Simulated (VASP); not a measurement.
# CaC2 (Immm) in VASP: a series of runs

The runs below take CaC2 through single point, with r2SCAN.

All numbers are computed with VASP 6.6.1; they aren't measurements. Logs are shortened: lines on timing, memory, paths and dates and some standing lists are left out, and cuts for length are marked.

## 1. The cell of the first run

It takes space group Immm (No. 71, orthorhombic). The conventional cell has a = 3.778 Å, b = 4.873 Å, c = 5.331 Å, α = 90.00°, β = 90.00°, γ = 90.00°. Within 3.6 Å of Ca (site symmetry mmm) lie 12 C at 2.62 to 3.60 Å. Within 1.7 Å of C (site symmetry m2m) lie 1 C at 1.25 Å.

## 2. Single point, r2SCAN

Input file POSCAR:

```
CaC2
1.0
   -1.8890616352      2.4367083692      2.6653376225
    1.8890616352     -2.4367083692      2.6653376225
    1.8890616352      2.4367083692     -2.6653376225
Ca C
1 2
Direct
    0.0000000000      0.0000000000      0.0000000000
    0.3719247849      0.5000000000      0.8719247849
    0.6280752151      0.5000000000      0.1280752151
```

Input file INCAR.step1:

```
SYSTEM = CaC2
PREC = Accurate
ENCUT = 910
ISMEAR = 0
SIGMA = 0.1
LREAL = .FALSE.
LASPH = .TRUE.
NELM = 120
NBANDS = 16
GGA = PE
ALGO = Normal
EDIFF = 1E-5
LWAVE = .TRUE.
LCHARG = .FALSE.
GGA_COMPAT = .FALSE.
```

Input file INCAR.step2:

```
SYSTEM = CaC2
PREC = Accurate
ENCUT = 910
EDIFF = 1E-6
ISMEAR = 0
SIGMA = 0.1
LREAL = .FALSE.
LASPH = .TRUE.
NELM = 120
ALGO = Normal
ISIF = 2
LWAVE = .FALSE.
LCHARG = .FALSE.
METAGGA = R2SCAN
LMIXTAU = .TRUE.
NBANDS = 16
ISTART = 1
GGA_COMPAT = .FALSE.
```

Input file KPOINTS:

```
Automatic mesh
0
G
  6 6 6
  0 0 0
```

Potentials or basis: VASP PAW PBE potentials, release 64 (Ca_sv, C_h).

The run is started by

```bash
> cat potpaw_PBE.64/Ca_sv/POTCAR potpaw_PBE.64/C_h/POTCAR > POTCAR
> cp INCAR.step1 INCAR
> mpirun -np 1 vasp_std > vasp.out
> cp INCAR.step2 INCAR
> mpirun -np 1 vasp_std > vasp.out
```

OUTCAR:

```text
SYSTEM = CaC2
   PREC = Accurate
   ENCUT = 910
   EDIFF = 1E-6
   ISMEAR = 0
   LREAL = .FALSE.
   LASPH = .TRUE.
   NELM = 120
   ISIF = 2
   METAGGA = R2SCAN
   ISTART = 1

 ion  position               nearest neighbor table
   1  0.000  0.000  0.000-
   2  0.372  0.500  0.872-   3 1.25
   3  0.628  0.500  0.128-   2 1.25

  LATTYP: Found a body centered orthorhombic cell.
 ALAT       =     3.7781232704
 B/A-ratio  =     1.2899041110
 C/A-ratio  =     1.4109320590

  Lattice vectors:

 A1 = (  -1.8890616352,   2.4367083692,   2.6653376225)
 A2 = (   1.8890616352,  -2.4367083692,   2.6653376225)
 A3 = (   1.8890616352,   2.4367083692,  -2.6653376225)

Analysis of symmetry for initial positions (statically):
=====================================================================
 Subroutine PRICEL returns:
 Original cell was already a primitive cell.

 Routine SETGRP: Setting up the symmetry group for a
 body centered orthorhombic supercell.

 Subroutine GETGRP returns: Found  8 space group operations
 (whereof  8 operations were pure point group operations)
 out of a pool of  8 trial point group operations.

The static configuration has the point symmetry D_2h.

Analysis of symmetry for dynamics (positions and initial velocities):
=====================================================================
 Subroutine PRICEL returns:
 Original cell was already a primitive cell.

 Routine SETGRP: Setting up the symmetry group for a
 body centered orthorhombic supercell.

 Subroutine GETGRP returns: Found  8 space group operations
 (whereof  8 operations were pure point group operations)
 out of a pool of  8 trial point group operations.

The dynamic configuration has the point symmetry D_2h.

 Subroutine INISYM returns: Found  8 space group operations
 (whereof  8 operations are pure point group operations),
 and found     1 'primitive' translations

----------------------------------------------------------------------------------------

                                     Primitive cell

  volume of cell :      49.0752

  direct lattice vectors                    reciprocal lattice vectors
    -1.889061635  2.436708369  2.665337623     0.000000000  0.205194847  0.187593495
     1.889061635 -2.436708369  2.665337623     0.264681676  0.000000000  0.187593495
     1.889061635  2.436708369 -2.665337623     0.264681676  0.205194847  0.000000000

  length of vectors
     4.075552255  4.075552255  4.075552255     0.278022021  0.324419033  0.334904934

  position of ions in fractional coordinates (direct lattice)
     0.000000000  0.000000000  0.000000000
     0.371924785  0.500000000  0.871924785
     0.628075215  0.500000000  0.128075215

  ion indices of the primitive-cell ions
   primitive index   ion index
                 1           1
                 2           2
                 3           3

----------------------------------------------------------------------------------------

 KPOINTS: Automatic mesh

Automatic generation of k-mesh.
 Grid dimensions read from file:
 generate k-points for:    6    6    6

 Generating k-lattice:

  Cartesian coordinates                     Fractional coordinates (reciprocal lattice)
     0.000000000  0.034199141  0.031265583     0.166666667  0.000000000 -0.000000000
     0.044113613  0.000000000  0.031265583     0.000000000  0.166666667  0.000000000
     0.044113613  0.034199141  0.000000000    -0.000000000  0.000000000  0.166666667

  Length of vectors
     0.046337004  0.054069839  0.055817489

  Shift w.r.t. Gamma in fractional coordinates (k-lattice)
     0.000000000  0.000000000  0.000000000

 Subroutine IBZKPT returns following result:
 ===========================================

 Found     46 irreducible k-points:

 Following reciprocal coordinates:
            Coordinates               Weight
  0.000000  0.000000  0.000000      1.000000
  0.166667 -0.000000  0.000000      4.000000
  0.333333 -0.000000  0.000000      4.000000
  0.500000 -0.000000  0.000000      2.000000
 -0.000000  0.166667  0.000000      4.000000
  0.166667  0.166667  0.000000      8.000000
[... 16 lines left out ...]
 -0.166667  0.166667  0.166667      2.000000
  0.166667  0.333333  0.166667      4.000000
 [... further k-points ...]
   k-points           NKPTS =     46   k-points in BZ     NKDIM =     46   number of bands    NBANDS=     16
   number of dos      NEDOS =    301   number of ions     NIONS =      3
   total plane-waves  NPLWV =  64000
   dimension x,y,z NGX =    40 NGY =   40 NGZ =   40
   dimension x,y,z NGXF=    80 NGYF=   80 NGZF=   80
   ions per type =               1   2
   NGX,Y,Z   is equivalent  to a cutoff of  16.32, 16.32, 16.32 a.u.
   NGXF,Y,Z  is equivalent  to a cutoff of  32.63, 32.63, 32.63 a.u.
 SYSTEM =  CaC2
   PREC   = accura    normal or accurate (medium, high low for compatibility)
   ISTART =      1    job   : 0-new  1-cont  2-samecut
   ICHARG =      0    charge: 1-file 2-atom 10-const
   ISPIN  =      1    spin polarized calculation?
   LNONCOLLINEAR =      F non collinear calculations
   LSORBIT =      F    spin-orbit coupling
   LASPH  =      T    aspherical Exc in radial PAW
   ENCUT  =  910.0 eV  66.88 Ry    8.18 a.u.  10.02 10.02 10.02*2*pi/ulx,y,z
   NELM   =    120;   NELMIN=  2; NELMDL=  0     # of ELM steps
   EDIFF  = 0.1E-05   stopping-criterion for ELM
   LREAL  =      F    real-space projection
   EDIFFG = 0.1E-04   stopping-criterion for IOM
   NSW    =      0    number of steps for IOM
   IBRION =     -1    ionic relax: 0-MD 1-quasi-New 2-CG
   NFREE  =      0    steps in history (QN), initial steepest desc. (CG)
   ISIF   =      2    stress and relaxation
   ISYM   =      2    0-nonsym 1-usesym 2-fastsym
   POTIM  = 0.5000    time-step for ionic-motion
   TEBEG  =    0.0;   TEEND  =   0.0 temperature during run
   PSTRESS=    0.0 pullay stress
   NELECT =      18.0000    total number of electrons
   NUPDOWN=      -1.0000    fix difference up-down
   EMIN   =  10.00;   EMAX   =-10.00  energy-range for DOS
   EFERMI =   0.00;   METHOD = LEGACY
   ISMEAR =     0;   SIGMA  =   0.10  broadening in eV -4-tet -1-fermi 0-gaus
   EFERMI_NEDOS =   21; number of points for ismear=-14 and -15
   IALGO  =     38    algorithm
   IMIX   =      4    mixing-type and parameters
     AMIX     =   0.40;   BMIX     =  1.00
     AMIX_MAG =   1.60;   BMIX_MAG =  1.00
  volume/ion in A,a.u.               =      16.36       110.39
  Fermi-wavevector in a.u.,A,eV,Ry     =   1.171867  2.214508 18.684507  1.373273
  Thomas-Fermi vector in A             =   2.308304
   LORBIT       =      0    0 simple, 1 ext, 2 COOP (PROOUT), +10 PAW based schemes
   METAGGA = R2SCAN    functional components
   LHFCALC =     F    Hartree Fock is set to
   AEXX    =    0.0000 exact exchange contribution
   IVDW    =     0    specifies the selected vdW correction
   LEPSILON=     F    determine dielectric tensor
   LRPA    =     F    only Hartree local field effects (RPA)
 non-spin polarized calculation
 Gauss-broadening in eV      SIGMA  =   0.10
  energy-cutoff  :      910.00
  volume of cell :       49.08
 maximum number of plane-waves:      3082
   NGX = 21   NGY = 21   NGZ = 21

 number of electron      17.9999999 magnetization

 Free energy of the ion-electron system (eV)
  ---------------------------------------------------
  ext. energy  EPLUGINS =         0.00000000
  ---------------------------------------------------
  free energy    TOTEN  =       -27.37696142 eV

  energy without entropy =      -27.37696142  energy(sigma->0) =      -27.37696142

 E-fermi :   1.4123     XC(G=0):  -9.7863

 val. band max:        0.8599177213   @ k =   0.3333  -0.1667   0.1667
 cond. band min:       3.6819609159   @ k =   0.0000   0.0000   0.0000
 fundamental gap:      2.8220431946
 Fermi energy:         1.4122682257

 k-point     1 :       0.0000    0.0000    0.0000
  band No.  band energies     occupation
      1     -39.1572      2.00000
      2     -19.2967      2.00000
      3     -19.2881      2.00000
      4     -19.1763      2.00000
      5     -12.1748      2.00000
      6      -1.6201      2.00000
[... 8 lines left out ...]
     15      10.7067      0.00000
     16      11.7730      0.00000

 k-point     2 :       0.1667   -0.0000    0.0000
  band No.  band energies     occupation
      1     -39.1556      2.00000
      2     -19.3282      2.00000
      3     -19.2894      2.00000
      4     -19.1802      2.00000
      5     -12.0793      2.00000
      6      -2.4709      2.00000
[... 8 lines left out ...]
     15      10.2833      0.00000
     16      11.2669      0.00000

 k-point     3 :       0.3333   -0.0000    0.0000
  band No.  band energies     occupation
      1     -39.1522      2.00000
      2     -19.3977      2.00000
      3     -19.2839      2.00000
      4     -19.1879      2.00000
      5     -11.8825      2.00000
      6      -3.2720      2.00000
[... 8 lines left out ...]
     15       9.5978      0.00000
     16      10.5024      0.00000

 k-point     4 :       0.5000   -0.0000    0.0000
  band No.  band energies     occupation
      1     -39.1506      2.00000
      2     -19.4318      2.00000
      3     -19.2810      2.00000
      4     -19.1918      2.00000
      5     -11.7807      2.00000
      6      -3.5866      2.00000
[... 8 lines left out ...]
     15       9.3332      0.00000
     16       9.9922      0.00000
[... 324 lines left out ...]
 k-point    22 :       0.3333    0.1667    0.1667
  band No.  band energies     occupation
      1     -39.1446      2.00000
      2     -19.3785      2.00000
      3     -19.3005      2.00000
      4     -19.2913      2.00000
      5     -11.7429      2.00000
      6      -2.9351      2.00000
[... 8 lines left out ...]
     15      10.1507      0.00000
     16      10.7782      0.00000

 k-point    23 :      -0.1667    0.1667    0.1667
  band No.  band energies     occupation
      1     -39.1481      2.00000
      2     -19.3022      2.00000
      3     -19.2979      2.00000
      4     -19.2899      2.00000
      5     -11.9513      2.00000
      6      -2.2668      2.00000
[... 8 lines left out ...]
     15      10.7880      0.00000
     16      11.2708      0.00000

 k-point    24 :       0.1667    0.3333    0.1667
  band No.  band energies     occupation
      1     -39.1426      2.00000
      2     -19.3685      2.00000
      3     -19.3189      2.00000
      4     -19.3034      2.00000
      5     -11.7194      2.00000
      6      -2.6631      2.00000
[... 8 lines left out ...]
     15      10.2410      0.00000
     16      10.7759      0.00000

 [... further k-points ...]

------------------------ aborting loop because EDIFF is reached ----------------------------------------

  FORCE on cell =-STRESS in cart. coord.  units (eV):
  Direction    XX          YY          ZZ          XY          YZ          ZX
  --------------------------------------------------------------------------------------
  -------------------------------------------------------------------------------------
  Total        0.0682906     -0.0464080      0.0623525      0.0000000      0.0000000      0.0000000
  in kB        2.2295113     -1.5150993      2.0356489      0.0000000      0.0000000      0.0000000
  external PRESSURE =       0.9166870 kB  Pullay stress =       0.0000000 kB

 VOLUME and BASIS-vectors are now :
 -----------------------------------------------------------------------------
  energy-cutoff  :      910.00
  volume of cell :       49.08
      direct lattice vectors                 reciprocal lattice vectors
    -1.889061635  2.436708369  2.665337623     0.000000000  0.205194847  0.187593495
     1.889061635 -2.436708369  2.665337623     0.264681676  0.000000000  0.187593495
     1.889061635  2.436708369 -2.665337623     0.264681676  0.205194847  0.000000000

 POSITION                                       TOTAL-FORCE (eV/Angst)
 -----------------------------------------------------------------------------------
      0.00000      0.00000      0.00000         0.000000     -0.000000     -0.000000
      1.88906      1.81254      0.00000        -0.000000      0.086712      0.000000
      0.00000      0.62416      2.66534        -0.000000     -0.086712      0.000000
 -----------------------------------------------------------------------------------
    total drift:                                0.000000      0.000000      0.000000

  FREE ENERGIE OF THE ION-ELECTRON SYSTEM (eV)
  ---------------------------------------------------
  free  energy   TOTEN  =       -27.3769614169 eV

  energy  without entropy=      -27.3769614169  energy(sigma->0) =      -27.37696142
```

Run time: 1.8 min. Hardware: 1 thread of Intel Xeon 6975P-C (Granite Rapids), shared host; peak memory 0.3 GiB.

Results:

```
Free energy            : -27.3770 eV
Pressure               : 0.1 GPa
Largest force          : 0.087 eV/Å
Band gap on the k mesh : 2.82 eV (least direct gap 2.98 eV)
```

Forces on the atoms (eV/Å):
```
Ca   0.000  0.000  0.000
C    0.000  0.087  0.000
C    0.000 -0.087  0.000
```

Caveat: the cutoff is under 1.25 times the usual one of these potentials, so pressure, stress and relaxed cells hold a basis-set (Pulay) error; the PAW data sets were made with another functional, which shifts forces and pressure a little. A k mesh can miss the band edges.

(Continued in part 2 of 2.)
